# Lattice constant c of 1T-SnSe₂ from density functionals with dispersion

## In brief

Can a density functional reproduce the layer spacing of 1T-SnSe₂ within 1 %, so that calculations on intercalated cells can build on it? Four dispersion-inclusive levels were relaxed and compared with the X-ray value of 6.137 Å. They scatter from 6.007 to 6.238 Å. Only rev-vdW-DF2, at 6.086 Å or 0.84 % short, falls within the aim, and too near its edge for a clear pass. It is adopted provisionally, pending convergence checks and a calculation of thermal expansion.

## Experimental context

X-ray diffraction gives a layer spacing through Bragg's law: the angle of a reflection from planes parallel to the layers fixes their distance. In the 1T form the cell is one layer high, so the spacing from the (001) reflection is the lattice constant c itself. The value used here belongs to the parent compound, measured on ground Bridgman-grown crystals in "Spacing Dependent and Doping Independent Superconductivity in Intercalated 1T Two Dimensional SnSe2" (2019, arXiv:1903.08036). That study inserted lithium, alone or with THF or propylene carbonate, and followed the spacing by diffraction. Magnetisation, resistivity and heat capacity then showed how superconductivity depends on spacing and lithium content. The temperature of the diffraction measurement is not recorded here.

| quantity | measured | unit | method |
| --- | --- | --- | --- |
| lattice constant c | 6.137 | Å | X-ray diffraction |

## Plan

The relaxations start from entry 1548807 of the Crystallography Open Database, whose c of 6.136 Å agrees with the measured 6.137 Å. The model is a perfect, stoichiometric crystal without thermal or zero-point motion.

For a van der Waals gap, a practitioner would turn first to a functional with non-local correlation. Plain semilocal functionals lack the long-range attraction and usually leave c several per cent too long; LDA can land close for the wrong reason.

The aim is agreement within 1 %, about 0.06 Å, enough to trust the set-up for later work on intercalated cells. Thermal and zero-point expansion, roughly half a per cent, should put a static c slightly below experiment. A single low-angle reflection can also carry an alignment error of a few tenths of a per cent. The aim is therefore testable, but a result near its edge will be called undecided. A second, differently built dispersion treatment is to check the first.

## 1. Non-local correlation first

The first relaxation uses rev-vdW-DF2, which obtains the attraction across the gap from the electron density and pairs it with an exchange term meant to avoid the overlong spacings of earlier functionals of its kind. The 600 eV cutoff and 8×8×5 mesh should be ample for a small semiconductor cell. Its c is expected between 1 % below and 2 % above the measured value; a larger miss would count against this functional as the base for intercalation work.

rev-vdW-DF2, VASP (Relax cell and atoms: rev-vdW-DF2 in VASP). VASP 6.6.1; cutoff 600 eV; k mesh 8×8×5; occupations fermi-dirac 0.05 eV; irreducible k points 40; atoms in the cell 3; VASP PAW PBE potentials, recommended (Sn_d, Se); valence electrons in the cell 26; basis plane waves.

| run | lattice constant c (Å) |
| --- | --- |
| rev-vdW-DF2, VASP | 6.086, −0.051 (−0.84 %) |

Reading. Conventional cell after relaxing cell and atoms.

Other output: ionic steps 13; pressure 0.03 GPa; SCF iterations 88; lattice constant a 3.866 Å.

Note: The potentials were made for PBE.

At 6.086 Å, c comes out 0.84 % below the measured value, inside both the aim and the range expected beforehand, but close enough to the edge of the aim to count as undecided under the plan's rule. The sign suits a static calculation: thermal and zero-point expansion, not computed here, would lengthen c and bring it nearer to experiment. The residual pressure of 0.03 GPa matters little. With a stiffness across the layers of some tens of GPa, a rough size borrowed from similar layered crystals, it corresponds to about 0.1 % in c.

Less comfortable is the in-plane constant, 3.866 Å against 3.811 Å in the database cell, or 1.4 % too long. Thermal expansion would widen that difference. The layer thus comes out too wide in the plane, and c, which holds both the layer's thickness and the gap, can't show which of them is short. The good spacing alone doesn't validate the whole cell.

## 2. A differently built dispersion term

r2SCAN+D3(BJ) changes both ingredients: a meta-GGA describes the bonds within the layer, and a pairwise correction adds the long-range attraction. Cutoff and mesh stay the same; smearing changes from Fermi–Dirac to Gaussian, which should hardly matter in a semiconductor, even if the computed gap, not read here, is smaller than the measured one of roughly 1 eV. A c within about 1.5 % of experiment is expected. Agreement between the two would support the spacing; a clear split would call for a third dispersion treatment.

r2SCAN+D3(BJ), VASP (Relax cell and atoms: r2SCAN+D3(BJ) in VASP). VASP 6.6.1; cutoff 600 eV; k mesh 8×8×5; occupations gaussian 0.05 eV; irreducible k points 40; atoms in the cell 3; VASP PAW PBE potentials, recommended (Sn_d, Se); valence electrons in the cell 26; basis plane waves; dispersion D3, pairwise, with Becke-Johnson damping.

| run | lattice constant c (Å) |
| --- | --- |
| r2SCAN+D3(BJ), VASP | 6.238, +0.101 (+1.64 %) |

Also read from the output: ionic steps 11; pressure −0.04 GPa; SCF iterations 89; lattice constant a 3.827 Å.

As before, for r2SCAN+D3(BJ), VASP: the potentials were made for PBE.

The spacing of 6.238 Å is 1.64 % too long, outside the 1 % aim and just beyond the 1.5 % allowed for beforehand. Thermal expansion would add to this miss, whereas it reduces that of rev-vdW-DF2. The two levels lie 2.50 % apart. Their small residual pressures have opposite signs and, at the stiffness assumed earlier, account for only about a tenth of that split, so most of it comes from the functionals.

Within the layer the order is reversed: a is 3.827 Å, only 0.4 % above the database cell. One level thus does better on the spacing and the other on the in-plane constant. For intercalation work the spacing matters more, but one value narrowly inside the aim beside one clear miss is thin support for a set-up.

## 3. One relative of each level

Instead of the third kind of dispersion treatment suggested above, a relative of each level is run, to see whether the split follows the family. The two relaxations form one test. vdW-DF-cx keeps non-local correlation but changes the exchange and the correlation kernel's parameters; PBE+D3(BJ) keeps the pairwise form with another parent functional, on a slightly finer 9×9×5 mesh with narrower smearing. If vdW-DF-cx also falls within 1 %, the non-local route gains support. If PBE+D3(BJ) comes out clearly shorter than r2SCAN+D3(BJ), the long spacing isn't common to pairwise corrections.

- vdW-DF-cx, VASP (Relax cell and atoms: vdW-DF-cx in VASP). VASP 6.6.1; cutoff 600 eV; k mesh 8×8×5; occupations fermi-dirac 0.05 eV; irreducible k points 40; atoms in the cell 3; VASP PAW PBE potentials, recommended (Sn_d, Se); valence electrons in the cell 26; basis plane waves.
- PBE+D3(BJ), VASP (Relax cell and atoms: PBE+D3(BJ) in VASP). VASP 6.6.1; cutoff 600 eV; k mesh 9×9×5; occupations gaussian 0.03 eV; irreducible k points 50; atoms in the cell 3; VASP PAW PBE potentials, recommended (Sn_d, Se); valence electrons in the cell 26; basis plane waves; dispersion D3, pairwise, with Becke-Johnson damping.

| run | lattice constant c (Å) |
| --- | --- |
| vdW-DF-cx, VASP | 6.052, −0.085 (−1.39 %) |
| PBE+D3(BJ), VASP | 6.007, −0.130 (−2.1 %) |

Also from vdW-DF-cx, VASP: ionic steps 10; pressure −0.05 GPa; SCF iterations 92; lattice constant a 3.838 Å.

Also from PBE+D3(BJ), VASP: ionic steps 2; pressure 0 GPa; SCF iterations 21; lattice constant a 3.841 Å.

As before, for vdW-DF-cx, VASP: the potentials were made for PBE.

vdW-DF-cx gives 6.052 Å, 1.39 % short, so the non-local route doesn't get the second value within 1 % that was to support it. Thermal and zero-point expansion of about half a per cent could bring it to about the edge of the aim. Its residual pressure is negative, so full relaxation would shorten c slightly more.

PBE+D3(BJ) is shorter still, at 6.007 Å, and lies 3.69 % below r2SCAN+D3(BJ). Its output lists only two ionic steps, few for such a change from the database cell when the other runs took ten or more; the count presumably covers only a restart from a cell already relaxed, which the output doesn't confirm. If the value holds, the long spacing is not common to pairwise corrections, and the parent functional, with the damping fitted to it, matters too. Across the four levels c spans 0.23 Å, nearly four times the aim.

The relaxations end at this point, since another functional would not change how rev-vdW-DF2 stands against the aim.

## Comparison with experiment

| run | lattice constant c (Å) |
| --- | --- |
| measured | 6.137 |
| rev-vdW-DF2, VASP | 6.086, −0.051 (−0.84 %) |
| r2SCAN+D3(BJ), VASP | 6.238, +0.101 (+1.64 %) |
| vdW-DF-cx, VASP | 6.052, −0.085 (−1.39 %) |
| PBE+D3(BJ), VASP | 6.007, −0.130 (−2.1 %) |

Each computed value is followed by computed − measured, taken before rounding.

## Assessment

Whether the set-up meets the 1 % aim is undecided: rev-vdW-DF2 falls inside it at 6.086 Å, 0.84 % short, but too near the edge for the plan's own rule to count it as a pass. The remaining margin of about 0.01 Å is small enough for the untested convergence to matter. A large alignment error in the measured value is less likely, as the database cell agrees with it.

This level is adopted provisionally, with $c = 6.086$ Å. It took 88 SCF iterations for a three-atom cell, a small outlay before work on larger intercalated cells.

Missing thermal and zero-point expansion has the right sign to explain much of the shortfall, though it wasn't computed. The same allowance would also bring vdW-DF-cx to about the edge of the aim. It would not rescue PBE+D3(BJ), where missing many-body screening may play a part, and it would worsen r2SCAN+D3(BJ). Between the two non-local functionals the choice rests on c alone, since vdW-DF-cx has the a nearer to the database cell (3.838 against 3.866 Å). The second dispersion treatment did not confirm the first, and a many-body or rVV10-type scheme remains untested.

The adopted level also makes the in-plane constant 1.4 % longer than in the database cell, a drawback wherever strain within the layer matters. Potentials made for PBE may contribute to that; their effect was not tested, nor was a higher cutoff or denser mesh.

Before costly intercalation runs, those convergence checks and a calculation of the thermal expansion come first. A random-phase-approximation curve of energy against layer spacing would then give a better-founded test of the attraction between layers.

Timing: r2SCAN cell relaxation in ABINIT, 14 min on 4 MPI ranks. The hosts were shared.
